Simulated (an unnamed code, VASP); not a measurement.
**Ti in two plane-wave programs**

Aim: how closely do two programs agree when they are given the same cell, functional and k mesh? Of the first pair: The structure shown is the start of the unnamed-code relaxation below; VASP solves that cell, so the two are compared at the walk's first step.

Program: the unnamed code. Level of theory: plane waves, with VASP 6.6.1 beside it; PBEsol. Results are calculated unless marked as measured.

## 1. Starting point

The cell holds 6 atoms: 6 Ti. Cell: a = 2.950 Å, b = 2.950 Å, c = 25.700 Å, α = 90.0°, β = 90.0°, γ = 120.0°. It derives from Ti (Titanium). As first built, before any earlier steps moved the atoms or strained the cell (in the runner's words): stoichiometric True; symmetric True. Vacuum lies along c.

## 2. The unnamed code: relaxation, PBEsol

The unnamed code runs on its PAW soft_1 files.

The two programs are compared at the cell with which this relaxation starts, whose forces are those of its first step.

input.yaml reads:

```yaml
crystal:
  lattice:
    - [2.95, 0.0, 0.0]
    - [-1.475, 2.5547749412, 0.0]
    - [0.0, 0.0, 25.7]
  atoms:
    - { symbol: Ti, position: [0.333333333, 0.666666667, 0.727626459] }
    - { symbol: Ti, position: [0.666666667, 0.333333333, 0.636575875] }
    - { symbol: Ti, position: [0.333333333, 0.666666667, 0.545525292] }
    - { symbol: Ti, position: [0.666666667, 0.333333333, 0.454474708] }
    - { symbol: Ti, position: [0.333333333, 0.666666667, 0.363424125] }
    - { symbol: Ti, position: [0.666666667, 0.333333333, 0.272373541] }
kpoints:
  mp_grid: { grid: [12, 12, 1] }
scf:
  occupations: { method: fermi_dirac, width: 0.05 }
  n_extra_bands: 8
hamiltonian:
  xc: pbesol
  pseudopotentials: { kind: paw, paw: { folder: soft_1 }, xc_functional: pbe }
output:
  forces: true
  write_potential: true
  volumetric_format: []
relax:
  f_tol: 0.03
  max_steps: 45
  constraints: [{ sites: [2, 3] }]
```

Launch:

```sh
dft run input.yaml --threads 4 --pin off --max-ram 14336MiB --backend cpu --events-out ev --progress --plain --runs-dir out
```

Numbers of over 12 decimals in the logs are rounded to 6 here.

The program printed:

```text
scf.n_extra_bands = 8 over 36 filled bands (N_el = 72.0): the run solves 44 bands
Engine: dft, x86_64-unknown-linux-gnu
Pseudopotentials: kind: paw
Pseudopotential: Ti, paw, valence charge 12, recommended cutoff 420 eV (normal), soft_1/Ti.paw
Functional definition: PBEsol
  exchange = pbesol_x
  correlation = pbesol_c
Crystal: 6 atoms, lattice volume = 193.690 Å³
Basis set: ecut = 420 eV, 3709 PW (Γ), exchange–correlation on 40×40×360 points (8 copies of the dense FFT grid, shifted against one another)
Bands: 44, of which v1, the nominal top of the filled ones, is band 36 counted from 1 (35 counted from 0)
Symmetry: 12 space group operations
Space group: P-3m1 (ITA 164), of the structure as read, at distance tolerance 5.8e-5 Å
k-points: 19 of 144
Non-local potential: Ti, projectors of the file, l = 0: 3, l = 1: 2, l = 2: 3, l = 3: 1
PAW form: soft (Blöchl's): semilocal exchange-correlation on the pseudo side does not see the compensation charge
PAW frozen core: Ti, regenerated for the run's functional, and the local potential with it (the file was generated under x = pbe(κ = 0.804, μ = 0.219515), c = pbe(β = 0.066725))
PAW one-centre angular grid: Ti, 590 points (default); XC on 64 Gauss nodes
Initial density: superposition of atomic densities (neutral atoms: chi_scale 0, normalization atom)
Initial wavefunctions: pseudopotential atomic-orbital guess
Functional: x = pbesol(κ = 0.804, μ = 0.123457), c = pbesol(β = 0.046)
SCF iter   1: F=—  HF=-14845.660767 eV  |F-HF|=—  |Δ(HF+E_count)|=         —  Δρ=6.42e-2  dr2=1.30e2  ethr=3.10e-3  ⟨swp⟩=10.5  Hψ=4075  notcnv=0
preconditioner: auto → LDOS  [metal: Δε(μ)=0.057 eV  Ē_g=2.707 eV  σ=0.050 eV  W_gap=0.26  n_scr=18 (ndim 8)  ℏωp=13.1 eV  f_vac=0.382  D(μ)=8.36/eV (n_scr^D=88)  β→1.0]
SCF iter   2: F=—  HF=-14849.464422 eV  |F-HF|=—  |Δ(HF+E_count)|=    3.80e0  Δρ=1.12e-1  dr2=4.69e2  ethr=3.10e-3  ⟨swp⟩=10.4  Hψ=4558  notcnv=0  defer=8  recentre
SCF iter   3: F=—  HF=-14841.836053 eV  |F-HF|=—  |Δ(HF+E_count)|=    7.63e0  Δρ=3.25e-2  dr2=3.43e1  ethr=3.10e-3  ⟨swp⟩=9.3  Hψ=4320  notcnv=0  defer=4
SCF iter   4: F=—  HF=-14841.196459 eV  |F-HF|=—  |Δ(HF+E_count)|=   6.40e-1  Δρ=9.52e-3  dr2=1.56e0  ethr=3.10e-3  ⟨swp⟩=3.8  Hψ=1644  notcnv=0
SCF iter   5: F=—  HF=-14841.177385 eV  |F-HF|=—  |Δ(HF+E_count)|=   1.91e-2  Δρ=5.96e-3  dr2=8.84e-1  ethr=2.16e-3  ⟨swp⟩=1.9  Hψ=953  notcnv=0
SCF iter   6: F=—  HF=-14841.167800 eV  |F-HF|=—  |Δ(HF+E_count)|=   9.59e-3  Δρ=1.06e-3  dr2=7.04e-3  ethr=1.23e-3  ⟨swp⟩=1.8  Hψ=890  notcnv=0
SCF iter   7: F=—  HF=-14841.167246 eV  |F-HF|=—  |Δ(HF+E_count)|=   5.54e-4  Δρ=4.17e-4  dr2=1.72e-3  ethr=9.77e-6  ⟨swp⟩=2.9  Hψ=1300  notcnv=0
SCF iter   8: F=—  HF=-14841.167333 eV  |F-HF|=—  |Δ(HF+E_count)|=   8.72e-5  Δρ=2.04e-4  dr2=7.52e-4  ethr=2.39e-6  ⟨swp⟩=1.9  Hψ=955  notcnv=0
SCF iter   9: F=—  HF=-14841.167314 eV  |F-HF|=—  |Δ(HF+E_count)|=   1.91e-5  Δρ=9.67e-5  dr2=6.78e-5  ethr=1.05e-6  ⟨swp⟩=1.8  Hψ=947  notcnv=0
SCF iter  10: F=—  HF=-14841.167324 eV  |F-HF|=—  |Δ(HF+E_count)|=   1.00e-5  Δρ=4.04e-5  dr2=2.95e-5  ethr=3.12e-8  ⟨swp⟩=16.3  Hψ=8489  notcnv=0
SCF iter  11: F=-14841.167324 eV  HF=-14841.167324 eV  |F-HF|=1.61e-8  |Δ(HF+E_count)|=   1.69e-8  Δρ=8.76e-6  dr2=2.06e-7  ethr=3.12e-8  ⟨swp⟩=13.8  Hψ=7033  notcnv=0
SCF 1 converged in 11 iterations: F = -14841.167324 eV  dr2 = 2.06e-7
  Residual-converged pass: ⟨swp⟩=1.1  Hψ=914  notcnv=0  max |occ|·‖R‖ = 7.1e-9 eV (tolerance 1.0e-8 eV)  dr2=2.06e-7  dr2_onsite=1.13e-8  max |Δocc| = 6.4e-11
  greatest PAW one-centre occupation: 0.999 electrons in one spin orbital (limit 2), on the Ti atom at site 5 (counted from 0), in its partial waves of l = 0
relax step   1: F+E_penalty+E_count = -14841.16732397 eV  Δ(F+E_penalty+E_count) = +0.000e0 eV  max|allowed force component| = 7.962e-1 eV/Å  Δτ_max = 0.0000 Å  (11 SCF iters, dr2 threshold 2.25e-5 eV, accepted)
[...]
relax step   3: F+E_penalty+E_count = -14841.37734259 eV  Δ(F+E_penalty+E_count) = -5.828e-3 eV  max|allowed force component| = 1.457e-1 eV/Å  Δτ_max = 0.1130 Å  (8 SCF iters, dr2 threshold 2.24e-6 eV, accepted)
[...]
relax step   4: F+E_penalty+E_count = -14841.38394322 eV  Δ(F+E_penalty+E_count) = -6.601e-3 eV  max|allowed force component| = 1.501e-2 eV/Å  Δτ_max = 0.0424 Å  (8 SCF iters, dr2 threshold 1.33e-6 eV, accepted)
[...]
relax step   5: F+E_penalty+E_count = -14841.38394334 eV  Δ(F+E_penalty+E_count) = -1.189e-7 eV  max|allowed force component| = 1.518e-2 eV/Å  Δτ_max = 0.0000 Å  (3 SCF iters, accepted)
NSCF: frozen V_eff on 19 k-points
the band table was solved once a step of the walk had ended and its energy, with any forces and stress, was formed, with the checks that follow a solve (3739 applications of the Hamiltonian). They found nothing against the state; the energy, forces and stress were not computed again (output.eigenvalues in the input reference)
WARN: The output density's exchange-correlation potential varies sharply where the density is thin. Do not read a vacuum level from v_tot or v_xc, or from such a field of the output density. On a cell that repeats whose density bears no net charge and no dipole along the vacuum's axis use v_es (v_loc + v_h of the components); under efield.dipole_correction with no amplitude use v_es + v_field, which holds any externa [...]
SCF converged after 3 iterations
Free energy (F): -14841.383943 eV
Harris-Foulkes:  -14841.383943 eV  (|F-HF|=2.98e-10)
Internal energy: -14841.312215 eV  (E = F + TS)
E sigma→0 (E₀):  -14841.348079 eV
Entropy (-TS):   -0.071729 eV (-11.955 meV/atom)
Fermi energy:    5.135751 eV
--- Per-component energies (eV) ---
  E_band       = -1528.172860
  E_kinetic    = 1686.510448
  E_local      = -65898.345126  (includes V_loc(G=0)·N_el)
  E_nonlocal   = 372.266780
  E_hartree    = 32110.682909
  E_xc         = -689.049273
  E_vxc        = -866.637340  (∫ρ·V_xc dr)
  E_paw        = -6104.441990  (= ΣΔE_a)
  E_vpaw       = -1043.328045  (= ΣTr[D̂ρ^β])
  E_aug_tail   = -0.000496  (compensation charges beyond the density's cutoff)
  E_ewald      = 23680.228225
  E_core_change = 0.836307  (= ΣΔE_core)
  E_smearing   = -0.071729  (= −TS)
  E_closure    = -0.000000  (closes the sum)
  Σ components = -14841.383943   (vs F -14841.383943, Δ=0.00e0)
--- Forces (eV/Å), atoms counted from 1 ---
  atom   1  Ti     0.00000000    -0.00000000    -0.00307952
  atom   2  Ti     0.00000000     0.00000000     0.01517601
  atom   3  Ti     0.00000000    -0.00000000    -0.31868168
  atom   4  Ti     0.00000000     0.00000000     0.31868168
  atom   5  Ti     0.00000000    -0.00000000    -0.01517601
  atom   6  Ti     0.00000000     0.00000000     0.00307952
  max |Σ_I F_I| component: 5.55e-17 eV/Å
--- Band table (eV; the first three rows and the last of 19) ---
  k-point 0: bands = [... 32 lower, 5.4575, 5.6114, 5.6917, 5.6917, 5.7066, 5.7066, 5.8032, 5.8032, ... 4 higher]
  k-point 1: bands = [... 32 lower, 5.3216, 5.3597, 5.4821, 5.6035, 5.6426, 5.7804, 5.8245, 5.8595, ... 4 higher]
  k-point 2: bands = [... 32 lower, 4.8646, 4.9785, 5.1765, 5.2821, 5.3485, 5.6552, 5.8308, 5.9773, ... 4 higher]
  k-point 18: bands = [... 32 lower, 3.8867, 4.3533, 4.3533, 5.0235, 5.0235, 5.2490, 5.2490, 5.2588, ... 4 higher]
--- Relaxed structure (5 steps of the walk, 5 accepted, 0 SCFs on fresh bases) ---
  F+E_penalty+E_count = -14841.38394334 eV   max|allowed force component| = 1.518e-2 eV/Å
  atoms:
    - { symbol: Ti, position: [0.333333, 0.666667, 0.717583] }
    - { symbol: Ti, position: [0.666667, 0.333333, 0.635302] }
    - { symbol: Ti, position: [0.333333, 0.666667, 0.545525292] }
    - { symbol: Ti, position: [0.666667, 0.333333, 0.454474708] }
    - { symbol: Ti, position: [0.333333, 0.666667, 0.364698] }
    - { symbol: Ti, position: [0.666667, 0.333333, 0.282417] }
```

Wall time 27 s (4 threads of Intel Xeon at 2.50GHz (Skylake/Cascade Lake), shared host); peak memory 0.65 GiB.

In the SCF lines HF is the Harris–Foulkes energy and dr2 the Hartree energy of the density residual, in eV; the loop may stop once dr2 is under the threshold and the program's other checks hold. Hψ counts applications of the Hamiltonian.

## 3. VASP: single point, PBEsol, start cell, pair 1

The same cell, functional, mesh and smearing now go to VASP, with its own data sets.

Lines of VASP's logs that name or quote its potential files are left out.

INCAR reads:

```
SYSTEM = Ti
PREC = Accurate
ENCUT = 400
EDIFF = 1E-06
NELM = 120
ISMEAR = -1
SIGMA = 0.05
LREAL = .FALSE.
ALGO = Normal
GGA = PS
NBANDS = 44
LASPH = .TRUE.
LORBIT = 11
LWAVE = .FALSE.
LCHARG = .FALSE.
ISIF = 2
GGA_COMPAT = .FALSE.
KPAR = 2
```

POSCAR reads:

```
Ti
1.0
    2.9500000000      0.0000000000      0.0000000000
   -1.4750000000      2.5547749412      0.0000000000
    0.0000000000      0.0000000000     25.7000000000
Ti
6
Direct
    0.3333335289      0.6666666781      0.7276264591
    0.6666668623      0.3333333447      0.6365758755
    0.3333335289      0.6666666781      0.5455252918
    0.6666668623      0.3333333447      0.4544747082
    0.3333335289      0.6666666781      0.3634241245
    0.6666668623      0.3333333447      0.2723735409
```

KPOINTS reads:

```
Automatic mesh
0
Gamma
12 12 1
0 0 0
```

The projector-augmented-wave data sets are Ti_sv (PBE family, release 64).

Launch:

```sh
mpirun -np 2 vasp_std
```

The program printed:

```text
[banner, memory and clock lines left out]
running    2 mpi-ranks, on    1 nodes
 distrk:  each k-point on    1 cores,    2 groups
 distr:  one band on    1 cores,    1 groups

 POSCAR found type information on POSCAR Ti
 POSCAR found :  1 types and       6 ions
|                                                                             |
|               ----> ADVICE to this user running VASP <----                  |
|                                                                             |
|     You enforced a specific xc type in the INCAR file but a different       |
|     [... a line on the potential file left out ...]
|     I HOPE YOU KNOW WHAT YOU ARE DOING!                                     |
|                                                                             |

 LDA part: xc-table for (Slater+PW92), standard interpolation
 POSCAR, INCAR and KPOINTS ok, starting setup
 FFT: planning ... GRIDC
 FFT: planning ... GRID_SOFT
 FFT: planning ... GRID
 WAVECAR not read
 entering main loop
       N       E                     dE             d eps       ncg     rms          rms(c)
DAV:   1     0.860891105324E+03    0.86089E+03   -0.35332E+04  1872   0.154E+03
DAV:   2     0.704550515201E+02   -0.79044E+03   -0.77948E+03  1700   0.519E+02
DAV:   3    -0.346413278569E+02   -0.10510E+03   -0.10282E+03  2684   0.166E+02
DAV:   4    -0.549355103909E+02   -0.20294E+02   -0.20079E+02  2464   0.594E+01
DAV:   5    -0.569308073970E+02   -0.19953E+01   -0.19906E+01  2672   0.169E+01    0.215E+01
DAV:   6    -0.118443258462E+03   -0.61512E+02   -0.52073E+02  2756   0.897E+01    0.532E+01
DAV:   7    -0.434503241934E+02    0.74993E+02   -0.49056E+02  2460   0.570E+01    0.112E+01
DAV:   8    -0.513797667046E+02   -0.79294E+01   -0.11904E+02  2356   0.346E+01    0.145E+01
DAV:   9    -0.483977617443E+02    0.29820E+01   -0.24119E+01  2300   0.169E+01    0.632E+00
DAV:  10    -0.483679154988E+02    0.29846E-01   -0.18785E+00  2440   0.507E+00    0.621E+00
DAV:  11    -0.481574748495E+02    0.21044E+00   -0.33809E-01  2480   0.261E+00    0.510E+00
DAV:  12    -0.481194200001E+02    0.38055E-01   -0.11119E+00  2252   0.544E+00    0.459E+00
DAV:  13    -0.477658418098E+02    0.35358E+00   -0.19535E+00  2400   0.653E+00    0.107E+00
DAV:  14    -0.477789134575E+02   -0.13072E-01   -0.18362E-01  2436   0.260E+00    0.839E-01
[...]
DAV:  20    -0.477708049613E+02    0.34005E-04   -0.14602E-04  2256   0.695E-02    0.308E-02
DAV:  21    -0.477708351174E+02   -0.30156E-04   -0.15077E-04  2248   0.931E-02    0.196E-02
DAV:  22    -0.477708851811E+02   -0.50064E-04   -0.25884E-05  2156   0.377E-02    0.979E-03
DAV:  23    -0.477709470479E+02   -0.61867E-04   -0.24532E-05  1944   0.228E-02    0.516E-03
DAV:  24    -0.477709883701E+02   -0.41322E-04   -0.50377E-06  1528   0.142E-02    0.442E-03
DAV:  25    -0.477710105234E+02   -0.22153E-04   -0.28066E-06  1408   0.123E-02    0.528E-03
DAV:  26    -0.477710130389E+02   -0.25155E-05   -0.11800E-06  1212   0.111E-02    0.221E-03
DAV:  27    -0.477710135947E+02   -0.55583E-06   -0.47416E-07  1088   0.450E-03
   1 F= -.47771014E+02 E0= -.47724827E+02  d E =-.923737E-01
```

Parts of OUTCAR (step 3):

```text
ion  position               nearest neighbor table
   1  0.333  0.667  0.728-   2 2.89   2 2.89   2 2.89
   2  0.667  0.333  0.637-   1 2.89   1 2.89   1 2.89   3 2.89   3 2.89   3 2.89
   3  0.333  0.667  0.546-   4 2.89   4 2.89   4 2.89   2 2.89   2 2.89   2 2.89
   4  0.667  0.333  0.454-   3 2.89   3 2.89   3 2.89   5 2.89   5 2.89   5 2.89
   5  0.333  0.667  0.363-   6 2.89   6 2.89   6 2.89   4 2.89   4 2.89   4 2.89
   6  0.667  0.333  0.272-   5 2.89   5 2.89   5 2.89

  LATTYP: Found a hexagonal cell.
 ALAT       =     2.9500000000
 C/A-ratio  =     8.7118644068

 Subroutine GETGRP returns: Found 12 space group operations
 (whereof 12 operations were pure point group operations)

The static configuration has the point symmetry D_3d.

 Found     19 irreducible k-points:

   k-points           NKPTS =     19   k-points in BZ     NKDIM =     19   number of bands    NBANDS=     44

   dimension x,y,z NGX =    20 NGY =   20 NGZ =  168
   dimension x,y,z NGXF=    40 NGYF=   40 NGZF=  336

   ENCUT  =  400.0 eV  29.40 Ry    5.42 a.u.   4.81  4.81 41.91*2*pi/ulx,y,z

   NELECT =      72.0000    total number of electrons

 k-points in reciprocal lattice and weights: Automatic mesh
   0.00000000  0.00000000  0.00000000       0.007
   0.08333333  0.00000000  0.00000000       0.042
   0.16666667 -0.00000000  0.00000000       0.042
   0.25000000 -0.00000000  0.00000000       0.042
   0.33333333 -0.00000000  0.00000000       0.042
   0.41666667 -0.00000000  0.00000000       0.042
   0.50000000 -0.00000000  0.00000000       0.021
   0.08333333  0.08333333  0.00000000       0.042
   0.16666667  0.08333333  0.00000000       0.083
[...]
0.33333333  0.25000000  0.00000000       0.083
   0.33333333  0.33333333  0.00000000       0.014

 average (electrostatic) potential at core
       1 -78.2320       2 -78.0310       3 -78.0541       4 -78.0541       5 -78.0310
       6 -78.2320

 E-fermi :   2.4939

 k-point     1 :       0.0000    0.0000    0.0000
  band No.  band energies     occupation
    ...
     28      -1.3204      2.00000
     29      -0.5948      2.00000
     30      -0.2233      2.00000
     31       2.3748      1.83084
     32       2.3952      1.75630
     33       2.6859      0.04206
     34       2.7807      0.00643
     35       3.0461      0.00003
     36       3.1132      0.00001
     37       3.1502      0.00000
    ...

 k-point     2 :       0.0833    0.0000    0.0000
  band No.  band energies     occupation
    ...
     28      -1.1486      2.00000
     29      -0.4257      2.00000
     30      -0.0638      2.00000
     31       2.3077      1.95289
     32       2.3332      1.92279
     33       2.5788      0.30962
     34       2.6278      0.12847
     35       2.8219      0.00283
     36       2.9608      0.00018
     37       2.9744      0.00013
    ...

 k-point     3 :       0.1667   -0.0000    0.0000
  band No.  band energies     occupation
    ...
     31       1.9567      1.99996
     32       2.0514      1.99971
     33       2.2768      1.97430
     34       2.3472      1.89910
     35       2.5064      0.87584
     36       2.6413      0.09973
     37       2.6766      0.05043
     38       2.8430      0.00186
     39       3.0609      0.00002
     40       3.1440      0.00000
    ...

  Total       -5.8086051     -5.8086051     -5.8796918      0.0000000      0.0000000      0.0000000
  in kB      -48.0479263    -48.0479263    -48.6359450      0.0000000      0.0000000      0.0000000
  external PRESSURE =     -48.2439325 kB  Pullay stress =       0.0000000 kB

  energy-cutoff  :      400.00
  volume of cell :      193.69
      direct lattice vectors                 reciprocal lattice vectors
     2.950000000  0.000000000  0.000000000     0.338983051  0.195711956  0.000000000
    -1.475000000  2.554774941  0.000000000     0.000000000  0.391423911  0.000000000
     0.000000000  0.000000000 25.700000000     0.000000000  0.000000000  0.038910506

 POSITION                                       TOTAL-FORCE (eV/Angst)
 -----------------------------------------------------------------------------------
      0.00000      1.70318     18.70000        -0.000000      0.000000     -0.801290
      1.47500      0.85159     16.36000         0.000000      0.000000      0.588647
      0.00000      1.70318     14.02000         0.000000      0.000000     -0.060617
      1.47500      0.85159     11.68000        -0.000000      0.000000      0.060617
      0.00000      1.70318      9.34000        -0.000000      0.000000     -0.588647
      1.47500      0.85159      7.00000         0.000000      0.000000      0.801290
 -----------------------------------------------------------------------------------
    total drift:                               -0.006444     -0.000335      0.000000

  FREE ENERGIE OF THE ION-ELECTRON SYSTEM (eV)
  ---------------------------------------------------
  free  energy   TOTEN  =       -47.7710135947 eV

  energy  without entropy=      -47.6786398660  energy(sigma->0) =      -47.72482673

 total charge
# of ion       s       p       d       tot
------------------------------------------
    1        2.246   6.061   1.875  10.183
    2        2.243   6.120   1.866  10.229
    3        2.246   6.118   1.873  10.237
    4        2.246   6.118   1.873  10.237
    5        2.243   6.120   1.866  10.229
    6        2.246   6.061   1.875  10.183
--------------------------------------------------
tot         13.472  36.598  11.229  61.298

[... 3 further parts left out ...]
```

## 4. Comparison

Known differences besides the potentials themselves: the cutoff is 420 eV in the unnamed code and 400 eV in VASP; the unnamed code makes its cores anew for this functional, VASP keeps those of its PBE data sets. Total energies have different zeros and are not compared.

Forces (eV/Å; atoms numbered as in POSCAR):

```
atom       unnamed x, y, z          VASP x, y, z
 Ti1  0.000, 0.000, -0.796  0.000, 0.000, -0.801
 Ti2   0.000, 0.000, 0.589   0.000, 0.000, 0.589
 Ti3  0.000, 0.000, -0.063  0.000, 0.000, -0.061
 Ti4   0.000, 0.000, 0.063   0.000, 0.000, 0.061
 Ti5  0.000, 0.000, -0.589  0.000, 0.000, -0.589
 Ti6   0.000, 0.000, 0.796   0.000, 0.000, 0.801
```

The forces differ by 1.8 meV/Å r.m.s., which is 0.6 % of the r.m.s. force of 0.332 eV/Å (both taken over all components). Where the cell holds vacuum, a pressure given here is an average over it and none of the material.

## 5. The unnamed code: relaxation, PBEsol

This run makes the geometry at which the two programs are then compared.

The structure compared here is the end of the unnamed-code relaxation.

This is the run of step 2 again, met here at its other cell.

[end of part 1 of 2]

[Lines on the potential files, build, host, timing and source positions are cut from VASP's logs without a mark.]

[Logs are printed without paths, hosts, clocks, repeated set-up lines and the standing remarks that a program may print on its own settings, such as how far it seeks lower states.]

[Hosts, paths, dates, database ids (printed as entryN), source tags and the programs' standing remarks are cut or masked in the printed files.]

[VASP runs that did not converge can be left out without a line of their own.]
